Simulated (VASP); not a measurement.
# K3Na (Fm-3m) in VASP: single point with r2SCAN

Aim: the single point of K3Na with r2SCAN.

Program: VASP 6.6.1. These are calculated values, not measurements. Logs are shortened: lines on timing, memory, paths and dates and some standing lists are left out, and cuts for length are marked.

## Step 1: The cell of the first run

It takes space group Fm-3m (No. 225, cubic). Conventional cell: a = 10.145 Å, b = 10.145 Å, c = 10.145 Å, α = 90.00°, β = 90.00°, γ = 90.00°. K (site symmetry -43m) has 10 K at 4.39 to 5.07 Å and 4 Na at 4.39 Å within 5.8 Å. K (site symmetry m-3m) has 8 K at 4.39 Å and 6 Na at 5.07 Å within 5.8 Å. Na (site symmetry m-3m) has 14 K at 4.39 to 5.07 Å within 5.8 Å.

## Step 2: Single point, r2SCAN, collinear spin, zero start

POSCAR

```
K3Na
1.0
    0.0000000000      5.0726896100      5.0726896100
    5.0726896100      0.0000000000      5.0726896100
    5.0726896100      5.0726896100      0.0000000000
K Na
3 1
Direct
    0.2500000000      0.2500000000      0.2500000000
    0.7500000000      0.7500000000      0.7500000000
    0.5000000000      0.5000000000      0.5000000000
    0.0000000000      0.0000000000      0.0000000000
```

INCAR.step1

```
PREC = Accurate ; ENCUT = 520
ISMEAR = -1 ; SIGMA = 0.1
LREAL = F ; LASPH = T
NELM = 150 ; ISPIN = 2
MAGMOM = 0 0 0 0 ; NBANDS = 29
ISYM = 0 ; GGA = PE
ALGO = Normal ; EDIFF = 1E-4
LWAVE = T ; LCHARG = F
```

INCAR.step2

```
PREC = Accurate ; ENCUT = 520
EDIFF = 1E-6 ; ISMEAR = -1
SIGMA = 0.1 ; LREAL = F
LASPH = T ; NELM = 150
ALGO = Normal ; ISIF = 2
LWAVE = F ; LCHARG = F
ISPIN = 2 ; MAGMOM = 0 0 0 0
LORBIT = 11 ; METAGGA = R2SCAN
LMIXTAU = T ; NBANDS = 29
ISYM = 0 ; ISTART = 1
```

KPOINTS

```
Automatic mesh
0
Gamma
  3 3 3
  0.5 0.5 0.5
```

Potentials or basis: VASP PAW PBE potentials, release 64 (K_sv, Na_pv).

Command:

```sh
> cat potpaw_PBE.64/K_sv/POTCAR potpaw_PBE.64/Na_pv/POTCAR > POTCAR
> cp INCAR.step1 INCAR
> mpirun -np 1 vasp_std > vasp.out
> cp INCAR.step2 INCAR
> mpirun -np 1 vasp_std > vasp.out
```

OUTCAR:

```text
PREC = Accurate
   ENCUT = 520
   EDIFF = 1E-6
   ISMEAR = -1
   LREAL = F
   LASPH = T
   NELM = 150
   ISIF = 2
   ISPIN = 2
   LORBIT = 11
   METAGGA = R2SCAN
   ISYM = 0
   ISTART = 1

 ion  position               nearest neighbor table
   1  0.250  0.250  0.250-
   2  0.750  0.750  0.750-
   3  0.500  0.500  0.500-
   4  0.000  0.000  0.000-

IMPORTANT INFORMATION: All symmetrisations will be switched off!
NOSYMM: (Re-)initialisation of all symmetry stuff for point group C_1.

----------------------------------------------------------------------------------------

                                     Primitive cell

  volume of cell :     261.0627

  direct lattice vectors                    reciprocal lattice vectors
     0.000000000  5.072689610  5.072689610    -0.098567040  0.098567040  0.098567040
     5.072689610  0.000000000  5.072689610     0.098567040 -0.098567040  0.098567040
     5.072689610  5.072689610  0.000000000     0.098567040  0.098567040 -0.098567040

  length of vectors
     7.173866444  7.173866444  7.173866444     0.170723121  0.170723121  0.170723121

  position of ions in fractional coordinates (direct lattice)
     0.250000000  0.250000000  0.250000000
     0.750000000  0.750000000  0.750000000
     0.500000000  0.500000000  0.500000000
     0.000000000  0.000000000  0.000000000

  ion indices of the primitive-cell ions
   primitive index   ion index
                 1           1
                 2           2
                 3           3
                 4           4

----------------------------------------------------------------------------------------

 KPOINTS: Automatic mesh

Automatic generation of k-mesh.
 Grid dimensions read from file:
 generate k-points for:    3    3    3

 Generating k-lattice:

  Cartesian coordinates                     Fractional coordinates (reciprocal lattice)
    -0.032855680  0.032855680  0.032855680     0.333333333  0.000000000  0.000000000
     0.032855680 -0.032855680  0.032855680     0.000000000  0.333333333  0.000000000
     0.032855680  0.032855680 -0.032855680     0.000000000  0.000000000  0.333333333

  Length of vectors
     0.056907707  0.056907707  0.056907707

  Shift w.r.t. Gamma in fractional coordinates (k-lattice)
     0.500000000  0.500000000  0.500000000

 Subroutine IBZKPT returns following result:
 ===========================================

 Found     56 irreducible k-points:

 Following reciprocal coordinates:
            Coordinates               Weight
  0.166667  0.166667  0.166667      2.000000
  0.166667  0.000000  0.000000      2.000000
  0.000000  0.000000 -0.166667      2.000000
  0.000000  0.166667  0.000000      2.000000
  0.500000  0.166667  0.166667      2.000000
  0.166667  0.500000  0.166667      2.000000
[... 16 lines left out ...]
  0.000000 -0.333333 -0.166667      2.000000
 -0.333333  0.000000 -0.166667      2.000000
 [... further k-points ...]
   k-points           NKPTS =     56   k-points in BZ     NKDIM =     56   number of bands    NBANDS=     29
   number of dos      NEDOS =    301   number of ions     NIONS =      4
   total plane-waves  NPLWV = 157464
   dimension x,y,z NGX =    54 NGY =   54 NGZ =   54
   dimension x,y,z NGXF=   108 NGYF=  108 NGZF=  108
   ions per type =               3   1
   NGX,Y,Z   is equivalent  to a cutoff of  12.51, 12.51, 12.51 a.u.
   NGXF,Y,Z  is equivalent  to a cutoff of  25.03, 25.03, 25.03 a.u.
 SYSTEM =  unknown system
   PREC   = accura    normal or accurate (medium, high low for compatibility)
   ISTART =      1    job   : 0-new  1-cont  2-samecut
   ICHARG =      0    charge: 1-file 2-atom 10-const
   ISPIN  =      2    spin polarized calculation?
   LNONCOLLINEAR =      F non collinear calculations
   LSORBIT =      F    spin-orbit coupling
   LASPH  =      T    aspherical Exc in radial PAW
   ENCUT  =  520.0 eV  38.22 Ry    6.18 a.u.  13.34 13.34 13.34*2*pi/ulx,y,z
   NELM   =    150;   NELMIN=  2; NELMDL=  0     # of ELM steps
   EDIFF  = 0.1E-05   stopping-criterion for ELM
   LREAL  =      F    real-space projection
   EDIFFG = 0.1E-04   stopping-criterion for IOM
   NSW    =      0    number of steps for IOM
   IBRION =     -1    ionic relax: 0-MD 1-quasi-New 2-CG
   NFREE  =      0    steps in history (QN), initial steepest desc. (CG)
   ISIF   =      2    stress and relaxation
   ISYM   =      0    0-nonsym 1-usesym 2-fastsym
   POTIM  = 0.5000    time-step for ionic-motion
   TEBEG  =    0.0;   TEEND  =   0.0 temperature during run
   PSTRESS=    0.0 pullay stress
   NELECT =      34.0000    total number of electrons
   NUPDOWN=      -1.0000    fix difference up-down
   EMIN   =  10.00;   EMAX   =-10.00  energy-range for DOS
   EFERMI =   0.00;   METHOD = LEGACY
   ISMEAR =    -1;   SIGMA  =   0.10  broadening in eV -4-tet -1-fermi 0-gaus
   EFERMI_NEDOS =   21; number of points for ismear=-14 and -15
   IALGO  =     38    algorithm
   IMIX   =      4    mixing-type and parameters
     AMIX     =   0.40;   BMIX     =  1.00
     AMIX_MAG =   1.60;   BMIX_MAG =  1.00
  volume/ion in A,a.u.               =      65.27       440.43
  Fermi-wavevector in a.u.,A,eV,Ry     =   0.829824  1.568141  9.369087  0.688608
  Thomas-Fermi vector in A             =   1.942437
   LORBIT       =     11    0 simple, 1 ext, 2 COOP (PROOUT), +10 PAW based schemes
   METAGGA = R2SCAN    functional components
   LHFCALC =     F    Hartree Fock is set to
   AEXX    =    0.0000 exact exchange contribution
   IVDW    =     0    specifies the selected vdW correction
   LEPSILON=     F    determine dielectric tensor
   LRPA    =     F    only Hartree local field effects (RPA)
 spin polarized calculation
  energy-cutoff  :      520.00
  volume of cell :      261.06
 maximum number of plane-waves:      7036
 NGX is ok and might be reduce to    54
   NGX = 27   NGY = 27   NGZ = 27

 number of electron      34.0000003 magnetization      -0.0000021

 number of electron      34.0000003 magnetization       0.0000025

 Free energy of the ion-electron system (eV)
  ---------------------------------------------------
  ext. energy  EPLUGINS =         0.00000000
  ---------------------------------------------------
  free energy    TOTEN  =       -21.54241416 eV

  energy without entropy =      -21.43540580  energy(sigma->0) =      -21.48890998

 E-fermi :  -0.0339     XC(G=0):  -6.0278

 val. band max:       -0.0965114117   @ k =  -0.3333   0.1667  -0.3333
 cond. band min:       0.0123248656   @ k =   0.5000   0.1667  -0.1667
 fundamental gap:      0.1088362773
 Fermi energy:        -0.0338888975

 spin component 1

 k-point     1 :       0.1667    0.1667    0.1667
  band No.  band energies     occupation
      1     -33.8185      1.00000
      2     -33.6277      1.00000
      3     -33.6266      1.00000
      4     -26.3266      1.00000
      5     -26.3263      1.00000
      6     -26.3263      1.00000
[... 21 lines left out ...]
     28       4.2290      0.00000
     29       4.8197      0.00000

 k-point     2 :       0.1667    0.0000    0.0000
  band No.  band energies     occupation
      1     -33.8185      1.00000
      2     -33.6277      1.00000
      3     -33.6266      1.00000
      4     -26.3266      1.00000
      5     -26.3263      1.00000
      6     -26.3263      1.00000
[... 21 lines left out ...]
     28       4.2290      0.00000
     29       4.8197      0.00000

 k-point     3 :       0.0000    0.0000   -0.1667
  band No.  band energies     occupation
      1     -33.8185      1.00000
      2     -33.6277      1.00000
      3     -33.6266      1.00000
      4     -26.3266      1.00000
      5     -26.3263      1.00000
      6     -26.3263      1.00000
[... 638 lines left out ...]
      5     -26.3263      1.00000
      6     -26.3263      1.00000
[... 21 lines left out ...]
     28       4.6729      0.00000
     29       4.7626      0.00000

 k-point    24 :      -0.3333    0.0000   -0.1667
  band No.  band energies     occupation
      1     -33.8184      1.00000
      2     -33.6276      1.00000
      3     -33.6268      1.00000
      4     -26.3266      1.00000
      5     -26.3263      1.00000
      6     -26.3263      1.00000
[... 21 lines left out ...]
     28       4.6728      0.00000
     29       4.7626      0.00000

 [... further k-points ...]

 spin component 2

 k-point     1 :       0.1667    0.1667    0.1667
  band No.  band energies     occupation
      1     -33.8185      1.00000
      2     -33.6277      1.00000
      3     -33.6266      1.00000
      4     -26.3266      1.00000
      5     -26.3263      1.00000
      6     -26.3263      1.00000
[... 21 lines left out ...]
     28       4.2290      0.00000
     29       4.8197      0.00000

 k-point     2 :       0.1667    0.0000    0.0000
  band No.  band energies     occupation
      1     -33.8185      1.00000
      2     -33.6277      1.00000
      3     -33.6266      1.00000
      4     -26.3266      1.00000
      5     -26.3263      1.00000
      6     -26.3263      1.00000
[... 21 lines left out ...]
     28       4.2290      0.00000
     29       4.8197      0.00000

 k-point     3 :       0.0000    0.0000   -0.1667
  band No.  band energies     occupation
      1     -33.8185      1.00000
      2     -33.6277      1.00000
      3     -33.6266      1.00000
      4     -26.3266      1.00000
      5     -26.3263      1.00000
      6     -26.3263      1.00000
[... 638 lines left out ...]
      5     -26.3263      1.00000
      6     -26.3263      1.00000
[... 21 lines left out ...]
     28       4.6728      0.00000
     29       4.7626      0.00000

 k-point    24 :      -0.3333    0.0000   -0.1667
  band No.  band energies     occupation
      1     -33.8184      1.00000
      2     -33.6276      1.00000
      3     -33.6268      1.00000
      4     -26.3266      1.00000
      5     -26.3263      1.00000
      6     -26.3263      1.00000
[... 21 lines left out ...]
     28       4.6729      0.00000
     29       4.7626      0.00000

 [... further k-points ...]

------------------------ aborting loop because EDIFF is reached ----------------------------------------

  FORCE on cell =-STRESS in cart. coord.  units (eV):
  Direction    XX          YY          ZZ          XY          YZ          ZX
  --------------------------------------------------------------------------------------
  -------------------------------------------------------------------------------------
  Total       -0.0515699     -0.0515690     -0.0515688      0.0012571      0.0012573      0.0012558
  in kB       -0.3164915     -0.3164857     -0.3164845      0.0077147      0.0077165      0.0077070
  external PRESSURE =      -0.3164872 kB  Pullay stress =       0.0000000 kB

 VOLUME and BASIS-vectors are now :
 -----------------------------------------------------------------------------
  energy-cutoff  :      520.00
  volume of cell :      261.06
      direct lattice vectors                 reciprocal lattice vectors
     0.000000000  5.072689610  5.072689610    -0.098567040  0.098567040  0.098567040
     5.072689610  0.000000000  5.072689610     0.098567040 -0.098567040  0.098567040
     5.072689610  5.072689610  0.000000000     0.098567040  0.098567040 -0.098567040

 POSITION                                       TOTAL-FORCE (eV/Angst)
 -----------------------------------------------------------------------------------
      2.53634      2.53634      2.53634         0.000043      0.000043      0.000043
      7.60903      7.60903      7.60903        -0.000043     -0.000043     -0.000043
      5.07269      5.07269      5.07269        -0.000000     -0.000000      0.000000
      0.00000      0.00000      0.00000         0.000000     -0.000000     -0.000000
 -----------------------------------------------------------------------------------
    total drift:                                0.000000     -0.000000      0.000000

  FREE ENERGIE OF THE ION-ELECTRON SYSTEM (eV)
  ---------------------------------------------------
  free  energy   TOTEN  =       -21.5424141605 eV

  energy  without entropy=      -21.4354057993  energy(sigma->0) =      -21.48890998

 total charge

# of ion       s       p       d       tot
------------------------------------------
    1        1.976   5.663   0.006   7.646
    2        1.976   5.663   0.006   7.646
    3        1.978   5.661   0.006   7.645
    4        0.085   5.960   0.000   6.045
--------------------------------------------------
tot          6.014  22.948   0.019  28.981

 magnetization (x)

# of ion       s       p       d       tot
------------------------------------------
    1        0.000   0.000   0.000   0.000
    2        0.000   0.000   0.000   0.000
    3        0.000   0.000   0.000   0.000
    4       -0.000   0.000   0.000  -0.000
--------------------------------------------------
tot         -0.000   0.000   0.000   0.000
```

Wall time 84 min (1 thread of Intel Xeon Platinum 8259CL at 2.50GHz (Skylake/Cascade Lake), shared host); peak memory 0.95 GiB.

What came out:

| Item | Value |
| --- | --- |
| Free energy | -21.5424 eV |
| Pressure | 0.0 GPa |
| Band gap on the k mesh | zero (filled and empty bands overlap) |
| Net moment | 0.00 μB per cell |
| Valence electrons inside the program's atomic spheres | K 7.65, 7.64 (each value once); Na 6.04 |

Caveat: the PAW data sets were made with another functional, which shifts forces and pressure a little.

The gap in the log of VASP goes by the Fermi energy; the results here count the filled bands.